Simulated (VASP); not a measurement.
# Shielding tensors and field gradients of KF (Carobbiite), part 3 of 3

Aim: NMR shielding tensors and field gradients of KF (Carobbiite). The cell is of the rock-salt type, one of the forms listed for this formula. The start is a cell from a database of measured crystal structures.

VASP 6.6.1, plane waves and PAW; the level of theory is named at each step.

So far. Step 2 (Ground state): The cell has a gap of 6.17 eV on this mesh.

## (4) Another functional

This step: chemical shifts by linear response (GIPAW), LDA; plane waves and PAW (K_sv, F) (VASP 6.6.1).

The functional is changed, to see how much the shieldings depend on it.

Contents of INCAR:

```
SYSTEM = KF
PREC = Accurate
ENCUT = 560
EDIFF = 1E-09
NELM = 100
ISMEAR = 0
SIGMA = 0.01
LREAL = .FALSE.
ALGO = Normal
GGA = CA
NBANDS = 14
LWAVE = .FALSE.
LCHARG = .FALSE.
KPAR = 2
LCHIMAG = .TRUE.
LEFG = .TRUE.
DQ = 0.001
ICHIBARE = 1
LNMR_SYM_RED = .TRUE.
```

Contents of POSCAR:

```
KF
1.0
    0.0000000000      2.6718500000      2.6718500000
    2.6718500000      0.0000000000      2.6718500000
    2.6718500000      2.6718500000      0.0000000000
K F
1 1
Direct
    0.0000000000      0.0000000000      0.0000000000
    0.5000000000      0.5000000000      0.5000000000
```

Contents of KPOINTS:

```
Automatic mesh
0
Gamma
6 6 6
0 0 0
```

PAW data sets: K_sv and F (PBE family, release 64).

Run with:

```
$ mpirun -np 2 vasp_std
```

Output:

```text
[banner, memory and clock lines left out]
running    2 mpi-ranks, on    1 nodes
 distrk:  each k-point on    1 cores,    2 groups
 distr:  one band on    1 cores,    1 groups

 POSCAR found type information on POSCAR K F
 POSCAR found :  2 types and       2 ions
|                                                                             |
|               ----> ADVICE to this user running VASP <----                  |
|                                                                             |
|     You enforced a specific xc type in the INCAR file but a different       |
|     [... a line on the potential file left out ...]
|     I HOPE YOU KNOW WHAT YOU ARE DOING!                                     |
|                                                                             |

 LDA part: xc-table for (Slater(with rela. corr.)+CA(PZ))
 , standard interpolation
 POSCAR, INCAR and KPOINTS ok, starting setup
 FFT: planning ... GRIDC
 FFT: planning ... GRID_SOFT
 FFT: planning ... GRID
 WAVECAR not read
 entering main loop
       N       E                     dE             d eps       ncg     rms          rms(c)
DAV:   1     0.114983898548E+03    0.11498E+03   -0.85807E+03   448   0.118E+03
DAV:   2    -0.495480362567E+01   -0.11994E+03   -0.10929E+03   614   0.299E+02
DAV:   3    -0.100697717280E+02   -0.51150E+01   -0.50907E+01   544   0.558E+01
DAV:   4    -0.102369199648E+02   -0.16715E+00   -0.16709E+00   634   0.867E+00
DAV:   5    -0.102382979647E+02   -0.13780E-02   -0.13780E-02   538   0.987E-01    0.578E+00
DAV:   6    -0.920237416997E+01    0.10359E+01   -0.30182E+00   490   0.148E+01    0.449E+00
DAV:   7    -0.914699001279E+01    0.55384E-01   -0.95472E-02   530   0.254E+00    0.265E+00
DAV:   8    -0.911723868618E+01    0.29751E-01   -0.52646E-02   514   0.228E+00    0.244E-01
DAV:   9    -0.911755956126E+01   -0.32088E-03   -0.42107E-03   556   0.577E-01    0.988E-02
DAV:  10    -0.911758004959E+01   -0.20488E-04   -0.35652E-04   552   0.176E-01    0.602E-02
DAV:  11    -0.911763270111E+01   -0.52652E-04   -0.44876E-05   502   0.588E-02    0.142E-02
DAV:  12    -0.911762597252E+01    0.67286E-05   -0.21790E-05   508   0.429E-02    0.539E-03
DAV:  13    -0.911762567131E+01    0.30121E-06   -0.11573E-06   534   0.102E-02    0.223E-03
DAV:  14    -0.911762561072E+01    0.60589E-07   -0.34838E-07   550   0.464E-03    0.494E-04
DAV:  15    -0.911762561300E+01   -0.22840E-08   -0.13148E-08   530   0.968E-04    0.833E-05
DAV:  16    -0.911762561361E+01   -0.60982E-09   -0.74838E-10   378   0.238E-04
ion   1
     0.0000000     0.0000000    -0.0000000     0.0000000    -0.0000000     0.0000000
     0.0000394     0.0000000    -0.0000000     0.0000000    -0.0000000     0.0000000
     0.0000543     0.0000000    -0.0000000     0.0000000    -0.0000000     0.0000000
     0.0000748     0.0000000    -0.0000000     0.0000000    -0.0000000     0.0000000
     0.0001030     0.0000000    -0.0000000     0.0000000    -0.0000000     0.0000000

     0.0000000     0.0000000    -0.0000000     0.0000000    -0.0000000     0.0000000
     0.0000394     0.0000000    -0.0000000     0.0000000    -0.0000000     0.0000000
     0.0000543     0.0000000    -0.0000000     0.0000000    -0.0000000     0.0000000
     0.0000748     0.0000000    -0.0000000     0.0000000    -0.0000000     0.0000000
     0.0001030     0.0000000    -0.0000000     0.0000000    -0.0000000     0.0000000

ion   2
     0.0000000     0.0000000    -0.0000000    -0.0000000    -0.0000000     0.0000000
     0.0000310     0.0000000    -0.0000000    -0.0000000    -0.0000000     0.0000000
     0.0000427     0.0000000    -0.0000000    -0.0000000    -0.0000000     0.0000000
     0.0000588     0.0000000    -0.0000000    -0.0000000    -0.0000000     0.0000000
     0.0000810     0.0000000    -0.0000000    -0.0000000    -0.0000000     0.0000000

     0.0000000     0.0000000    -0.0000000    -0.0000000    -0.0000000     0.0000000
     0.0000310     0.0000000    -0.0000000    -0.0000000    -0.0000000     0.0000000
     0.0000427     0.0000000    -0.0000000    -0.0000000    -0.0000000     0.0000000
     0.0000588     0.0000000    -0.0000000    -0.0000000    -0.0000000     0.0000000
     0.0000810     0.0000000    -0.0000000    -0.0000000    -0.0000000     0.0000000

   1 F= -.91176256E+01 E0= -.91176256E+01  d E =-.457941E-68
DAV:   1    -0.197227692870E+03   -0.19723E+03    0.00000E+00     0   0.000E+00
DAV:   2    -0.197227692870E+03    0.00000E+00    0.00000E+00     0   0.000E+00
BDIR= 1  IDIR= 2  IQ= -1
DAV:   1    -0.394450196484E+03   -0.39445E+03   -0.89265E-03   508   0.878E-01
DAV:   2    -0.394450263094E+03   -0.66611E-04   -0.66611E-04   496   0.200E-01
DAV:   3    -0.394450263241E+03   -0.14624E-06   -0.14623E-06   586   0.990E-03
DAV:   4    -0.394450263243E+03   -0.25432E-08   -0.25783E-08   532   0.116E-03
DAV:   5    -0.394450263243E+03   -0.11767E-09   -0.10675E-09   444   0.158E-04
       N       E                     dE             d eps       ncg     rms
RMM:   1    -0.480387867022E+02   -0.48039E+02   -0.53582E+01   831   0.542E+01
RMM:   2    -0.490313270821E+02   -0.99254E+00   -0.49271E+00   934   0.669E+00
RMM:   3    -0.491103674259E+02   -0.79040E-01   -0.21232E-01   939   0.119E+00
RMM:   4    -0.491153356058E+02   -0.49682E-02   -0.18776E-02   959   0.262E-01
RMM:   5    -0.491156702000E+02   -0.33459E-03   -0.10806E-03   978   0.631E-02
RMM:   6    -0.491157032056E+02   -0.33006E-04   -0.13825E-04   928   0.174E-02
RMM:   7    -0.491157051183E+02   -0.19127E-05   -0.63219E-06   850   0.386E-03
RMM:   8    -0.491157052274E+02   -0.10901E-06   -0.31980E-07   710   0.873E-04
RMM:   9    -0.491157052340E+02   -0.66100E-08   -0.24531E-08   667   0.227E-04
RMM:  10    -0.491157052343E+02   -0.36655E-09   -0.10600E-09   609   0.774E-05
BDIR= 1  IDIR= 2  IQ=  0
DAV:   1    -0.394455495537E+03   -0.39446E+03   -0.32193E-10   266   0.152E-04
DAV:   2    -0.394455495537E+03    0.28422E-11   -0.59636E-11   236   0.665E-05
       N       E                     dE             d eps       ncg     rms
RMM:   1    -0.480492504019E+02   -0.48049E+02   -0.53616E+01   831   0.542E+01
RMM:   2    -0.490443877252E+02   -0.99514E+00   -0.49396E+00   928   0.670E+00
RMM:   3    -0.491236534576E+02   -0.79266E-01   -0.21229E-01   919   0.119E+00
RMM:   4    -0.491286177742E+02   -0.49643E-02   -0.18782E-02   917   0.262E-01
RMM:   5    -0.491289518541E+02   -0.33408E-03   -0.10761E-03   917   0.630E-02
RMM:   6    -0.491289847557E+02   -0.32902E-04   -0.13806E-04   867   0.173E-02
RMM:   7    -0.491289866655E+02   -0.19097E-05   -0.62604E-06   798   0.381E-03
RMM:   8    -0.491289867737E+02   -0.10827E-06   -0.32118E-07   635   0.863E-04
[...]
RLQ:   9    -0.114849957401E+01   -0.20433E-09   -0.47493E-10   484   0.632E-05
BDIR= 3  IDIR= 1  IQ= -1
DAV:   1    -0.394459140295E+03   -0.39446E+03   -0.87118E-03   514   0.878E-01
DAV:   2    -0.394459210812E+03   -0.70517E-04   -0.70517E-04   508   0.201E-01
DAV:   3    -0.394459211064E+03   -0.25198E-06   -0.25198E-06   616   0.104E-02
DAV:   4    -0.394459211066E+03   -0.25408E-08   -0.25507E-08   550   0.106E-03
DAV:   5    -0.394459211067E+03   -0.13307E-09   -0.97898E-10   462   0.135E-04
       N       E                     dE             d eps       ncg     rms
RMM:   1    -0.479149186086E+02   -0.47915E+02   -0.51528E+01   816   0.541E+01
RMM:   2    -0.488918463738E+02   -0.97693E+00   -0.50877E+00   945   0.679E+00
RMM:   3    -0.489668568157E+02   -0.75010E-01   -0.22854E-01   948   0.128E+00
RMM:   4    -0.489714116593E+02   -0.45548E-02   -0.19879E-02   970   0.274E-01
RMM:   5    -0.489718740893E+02   -0.46243E-03   -0.16824E-03  1004   0.813E-02
RMM:   6    -0.489719083505E+02   -0.34261E-04   -0.11907E-04   953   0.193E-02
RMM:   7    -0.489719116321E+02   -0.32816E-05   -0.12706E-05   880   0.568E-03
RMM:   8    -0.489719118486E+02   -0.21645E-06   -0.58208E-07   723   0.130E-03
RMM:   9    -0.489719118690E+02   -0.20411E-07   -0.98346E-08   696   0.388E-04
RMM:  10    -0.489719118699E+02   -0.95603E-09   -0.24677E-09   637   0.104E-04
BDIR= 3  IDIR= 1  IQ=  0
DAV:   1    -0.394455495537E+03   -0.39446E+03   -0.32137E-10   266   0.152E-04
DAV:   2    -0.394455495537E+03    0.25409E-10   -0.59561E-11   236   0.665E-05
       N       E                     dE             d eps       ncg     rms
RMM:   1    -0.479181060157E+02   -0.47918E+02   -0.51541E+01   816   0.541E+01
RMM:   2    -0.488965021664E+02   -0.97840E+00   -0.50950E+00   945   0.680E+00
RMM:   3    -0.489717157177E+02   -0.75214E-01   -0.22919E-01   926   0.129E+00
RMM:   4    -0.489762847275E+02   -0.45690E-02   -0.19924E-02   942   0.274E-01
RMM:   5    -0.489767489491E+02   -0.46422E-03   -0.16883E-03   963   0.811E-02
RMM:   6    -0.489767832625E+02   -0.34313E-04   -0.11923E-04   903   0.193E-02
RMM:   7    -0.489767865569E+02   -0.32944E-05   -0.12743E-05   847   0.565E-03
RMM:   8    -0.489767867737E+02   -0.21680E-06   -0.57911E-07   668   0.128E-03
RMM:   9    -0.489767867941E+02   -0.20367E-07   -0.98044E-08   647   0.384E-04
RMM:  10    -0.489767867951E+02   -0.94960E-09   -0.24321E-09   564   0.104E-04
BDIR= 3  IDIR= 1  IQ=  1
DAV:   1    -0.394451792796E+03   -0.39445E+03   -0.87106E-03   514   0.878E-01
DAV:   2    -0.394451863276E+03   -0.70480E-04   -0.70480E-04   508   0.201E-01
DAV:   3    -0.394451863526E+03   -0.25022E-06   -0.25009E-06   604   0.103E-02
DAV:   4    -0.394451863528E+03   -0.23686E-08   -0.25227E-08   550   0.105E-03
DAV:   5    -0.394451863529E+03   -0.11926E-09   -0.10172E-09   450   0.136E-04
       N       E                     dE             d eps       ncg     rms
RMM:   1    -0.479209293247E+02   -0.47921E+02   -0.51555E+01   816   0.541E+01
RMM:   2    -0.489007652633E+02   -0.97984E+00   -0.51021E+00   945   0.680E+00
RMM:   3    -0.489761770759E+02   -0.75412E-01   -0.22983E-01   948   0.129E+00
RMM:   4    -0.489807598510E+02   -0.45828E-02   -0.19968E-02   971   0.274E-01
RMM:   5    -0.489812262811E+02   -0.46643E-03   -0.16997E-03  1004   0.814E-02
RMM:   6    -0.489812608641E+02   -0.34583E-04   -0.12007E-04   954   0.193E-02
RMM:   7    -0.489812641766E+02   -0.33126E-05   -0.12889E-05   880   0.569E-03
RMM:   8    -0.489812643958E+02   -0.21917E-06   -0.58609E-07   724   0.130E-03
RMM:   9    -0.489812644164E+02   -0.20548E-07   -0.99105E-08   700   0.391E-04
RMM:  10    -0.489812644173E+02   -0.97318E-09   -0.24955E-09   637   0.105E-04
BDIR= 3  IDIR= 2  IQ= -1
DAV:   1    -0.394450196484E+03   -0.39445E+03   -0.89265E-03   508   0.878E-01
DAV:   2    -0.394450263094E+03   -0.66611E-04   -0.66611E-04   496   0.200E-01
DAV:   3    -0.394450263241E+03   -0.14625E-06   -0.14623E-06   586   0.990E-03
DAV:   4    -0.394450263243E+03   -0.25545E-08   -0.25783E-08   532   0.116E-03
DAV:   5    -0.394450263243E+03   -0.75602E-10   -0.10677E-09   444   0.158E-04
       N       E                     dE             d eps       ncg     rms
RMM:   1    -0.493895073379E+02   -0.49390E+02   -0.56068E+01   802   0.544E+01
RMM:   2    -0.506131794827E+02   -0.12237E+01   -0.61137E+00   932   0.732E+00
RMM:   3    -0.507035774552E+02   -0.90398E-01   -0.25236E-01   938   0.138E+00
RMM:   4    -0.507091617839E+02   -0.55843E-02   -0.24400E-02   967   0.309E-01
RMM:   5    -0.507096293934E+02   -0.46761E-03   -0.15817E-03   987   0.843E-02
RMM:   6    -0.507096655511E+02   -0.36158E-04   -0.14183E-04   924   0.211E-02
RMM:   7    -0.507096685815E+02   -0.30304E-05   -0.11059E-05   851   0.579E-03
RMM:   8    -0.507096687851E+02   -0.20364E-06   -0.63459E-07   703   0.137E-03
RMM:   9    -0.507096688040E+02   -0.18825E-07   -0.86465E-08   675   0.400E-04
RMM:  10    -0.507096688049E+02   -0.94311E-09   -0.28725E-09   623   0.116E-04
BDIR= 3  IDIR= 2  IQ=  0
DAV:   1    -0.394455495537E+03   -0.39446E+03   -0.32113E-10   266   0.152E-04
DAV:   2    -0.394455495537E+03   -0.73442E-10   -0.59415E-11   236   0.665E-05
       N       E                     dE             d eps       ncg     rms
RMM:   1    -0.493816759857E+02   -0.49382E+02   -0.56037E+01   802   0.544E+01
RMM:   2    -0.506021361825E+02   -0.12205E+01   -0.60971E+00   932   0.732E+00
RMM:   3    -0.506921648153E+02   -0.90029E-01   -0.25176E-01   915   0.137E+00
RMM:   4    -0.506977372654E+02   -0.55725E-02   -0.24365E-02   933   0.309E-01
RMM:   5    -0.506982024567E+02   -0.46519E-03   -0.15685E-03   945   0.840E-02
RMM:   6    -0.506982382094E+02   -0.35753E-04   -0.14063E-04   876   0.211E-02
RMM:   7    -0.506982412002E+02   -0.29909E-05   -0.10753E-05   811   0.574E-03
RMM:   8    -0.506982414014E+02   -0.20114E-06   -0.63187E-07   653   0.137E-03
RMM:   9    -0.506982414203E+02   -0.18888E-07   -0.86856E-08   624   0.396E-04
RMM:  10    -0.506982414212E+02   -0.93262E-09   -0.28245E-09   563   0.115E-04
BDIR= 3  IDIR= 2  IQ=  1
DAV:   1    -0.394460614807E+03   -0.39446E+03   -0.89283E-03   508   0.878E-01
DAV:   2    -0.394460681416E+03   -0.66609E-04   -0.66609E-04   496   0.200E-01
DAV:   3    -0.394460681564E+03   -0.14791E-06   -0.14790E-06   592   0.996E-03
DAV:   4    -0.394460681566E+03   -0.26509E-08   -0.26399E-08   538   0.118E-03
DAV:   5    -0.394460681566E+03   -0.16240E-09   -0.10373E-09   450   0.159E-04
       N       E                     dE             d eps       ncg     rms
RMM:   1    -0.493734904388E+02   -0.49373E+02   -0.56007E+01   802   0.544E+01
RMM:   2    -0.505906876982E+02   -0.12172E+01   -0.60804E+00   932   0.731E+00
RMM:   3    -0.506803414448E+02   -0.89654E-01   -0.25115E-01   938   0.137E+00
RMM:   4    -0.506859013661E+02   -0.55599E-02   -0.24327E-02   962   0.309E-01
RMM:   5    -0.506863642501E+02   -0.46288E-03   -0.15661E-03   988   0.841E-02
RMM:   6    -0.506864000696E+02   -0.35819E-04   -0.14000E-04   924   0.211E-02
RMM:   7    -0.506864030724E+02   -0.30028E-05   -0.10921E-05   850   0.576E-03
RMM:   8    -0.506864032739E+02   -0.20153E-06   -0.62772E-07   700   0.137E-03
RMM:   9    -0.506864032926E+02   -0.18684E-07   -0.85771E-08   671   0.396E-04
RMM:  10    -0.506864032935E+02   -0.93040E-09   -0.28344E-09   624   0.115E-04
       N       E                     dE             d eps       ncg     rms
RLQ:   1    -0.103126341340E+01   -0.10313E+01   -0.45639E+00   665   0.197E+01
RLQ:   2    -0.106917516518E+01   -0.37912E-01   -0.11303E-01   776   0.980E-01
RLQ:   3    -0.107103837590E+01   -0.18632E-02   -0.55798E-03   790   0.173E-01
RLQ:   4    -0.107116034717E+01   -0.12197E-03   -0.53558E-04   756   0.391E-02
RLQ:   5    -0.107117157363E+01   -0.11226E-04   -0.32406E-05   698   0.984E-03
RLQ:   6    -0.107117226506E+01   -0.69142E-06   -0.21935E-06   572   0.228E-03
RLQ:   7    -0.107117232534E+01   -0.60279E-07   -0.25769E-07   503   0.631E-04
RLQ:   8    -0.107117232811E+01   -0.27730E-08   -0.41066E-09   423   0.136E-04
RLQ:   9    -0.107117232824E+01   -0.12704E-09   -0.34218E-10   391   0.538E-05
```

Elapsed: 5.3 min, on 2 MPI ranks of AMD EPYC 7R43, shared host; peak memory 0.31 GiB; 11 min of CPU time.

OUTCAR, selected parts (step 4):

```text
The static configuration has the point symmetry O_h .

 Found     16 irreducible k-points:

   NELECT =      16.0000    total number of electrons

  Total       -0.8058352     -0.8058352     -0.8058352      0.0000000      0.0000000     -0.0000000
  in kB      -33.8446965    -33.8446965    -33.8446965      0.0000000      0.0000000     -0.0000000
  external PRESSURE =     -33.8446965 kB  Pullay stress =       0.0000000 kB

 POSITION                                       TOTAL-FORCE (eV/Angst)
 -----------------------------------------------------------------------------------
      0.00000      0.00000      0.00000         0.000000      0.000000     -0.000000
      2.67185      2.67185      2.67185        -0.000000     -0.000000      0.000000
 -----------------------------------------------------------------------------------
    total drift:                                0.000000      0.000000      0.000000

  ORBITAL MAGNETIC SUSCEPTIBILITY, excluding core contribution
 -------------------------------------------------------------
  Approximate magnetic susceptibility, pGv (10^-6 cm^3/mole)
     1        -18.844140         -0.000000          0.000000
     2          0.000000        -18.844140         -0.000000
     3          0.000000         -0.000000        -18.844140
 -------------------------------------------------------------
  Approximate magnetic susceptibility, vGv (10^-6 cm^3/mole)
     1        -16.660126         -0.000000          0.000000
     2         -0.000000        -16.660126         -0.000000
     3          0.000000         -0.000000        -16.660126

  BDIR labels direction of applied magnetic field (i.e. B0)
  For BDIR==1, B0 along x-axis, etc.
  Induced field listed along cartesian directions for each BDIR
 ------------------------------------------------------------------------------------------
                 EXCLUDING G=0 CONTRIBUTION              INCLUDING G=0 CONTRIBUTION
 ------------------------------------------------------------------------------------------
  ion  BDIR            X           Y           Z                X           Y           Z
          (   iso_shield        span        skew ) (   iso_shield        span        skew )
 ------------------------------------------------------------------------------------------
    1     1    1154.7289     -0.0000      0.0000        1161.9958     -0.0000      0.0000
          2       0.0000   1154.7289      0.0000           0.0000   1161.9958      0.0000
          3       0.0000      0.0000   1154.7289           0.0000      0.0000   1161.9958
          (    1154.7289      0.0000      0.0000 ) (    1161.9958      0.0000      0.0000 )

    2     1     235.3893     -0.0000      0.0000         242.6561     -0.0000      0.0000
          2      -0.0000    235.3893     -0.0000          -0.0000    242.6561     -0.0000
          3      -0.0000     -0.0000    235.3893          -0.0000     -0.0000    242.6561
          (     235.3893      0.0000      0.0000 ) (     242.6561      0.0000      0.0000 )
 ------------------------------------------------------------------------------------------

[... 10 parts as in an earlier step ...]

[... 1 further part left out ...]
```

The PAW data sets were made with PBE, though LDA sets exist; this is a small mismatch.

Numbers from this step:

| Item | Value |
| --- | --- |
| free energy (TOTEN) | -9.118 eV |
| Fermi energy | -3.134 eV |
| pressure | -3.384 GPa |
| gap on the k-mesh | 5.793 eV |
| least direct gap on the k-mesh | 5.793 eV |

Valence and core; the G = 0 term is that of a spherical sample. NMR shielding, by row:

| atom | isotropic shielding (ppm) | span (ppm) | skew | isotropic shielding without the G = 0 term (ppm) |
| --- | --- | --- | --- | --- |
| K1 | 1162 | 0 | - | 1155 |
| F2 | 242.7 | 0 | - | 235.4 |

Electric field gradients, by row:

| atom | Vxx (V/Å²) | Vyy (V/Å²) | Vzz (V/Å²) | asymmetry |
| --- | --- | --- | --- | --- |
| K1 | 0 | 0 | -0.001 | - |
| F2 | 0.005 | 0.005 | -0.009 | - |

Against the first run the largest change is -21.7 ppm, on F2.

## (5) Summary

This step: chemical shifts by linear response (GIPAW), PBE, LDA; plane waves and PAW (VASP 6.6.1).

Derived from the runs above.

Isotropic shieldings. Cost is wall time times ranks on a shared host. Shieldings by setting:

| run | ENCUT (eV) | k mesh | K1 a (ppm) | F2 b (ppm) | cost (core minutes) |
| --- | --- | --- | --- | --- | --- |
| first run | 560 | 6x6x6 | 1180 | 264.4 | 7.84 |
| another functional | 560 | 6x6x6 | 1162 | 242.7 | 10.6 |

## (6) What came out

```
K, isotropic shielding : 1180.1 ppm
F, isotropic shielding : 264.4 ppm
```

At PBE the isotropic shieldings are K 1180.1 ppm; F 264.4 ppm. In the first run all tensors are isotropic to 0.5 ppm, as the cubic site symmetry asks. In the undistorted cell the field gradients vanish by symmetry; what its table shows is numerical noise. Against the first shielding run, the one with another functional moves the shieldings by at most 22 ppm. Shifts were not obtained, since a shift is the shielding of a reference compound, computed alike, less these values. The G = 0 term is the part set by the sample's shape, taken here for a sphere. No finer mesh was run. The cell is of the rock-salt type, one of the forms listed for this formula.

[Lines on the potential files, build, host, timing and source positions are cut from VASP's logs without a mark.]

[Logs are printed without paths, hosts, clocks, repeated set-up lines and the standing remarks that a program may print on its own settings, such as how far it seeks lower states.]

[Hosts, paths, dates, database ids (printed as entryN), source tags and the programs' standing remarks are cut or masked in the printed files.]
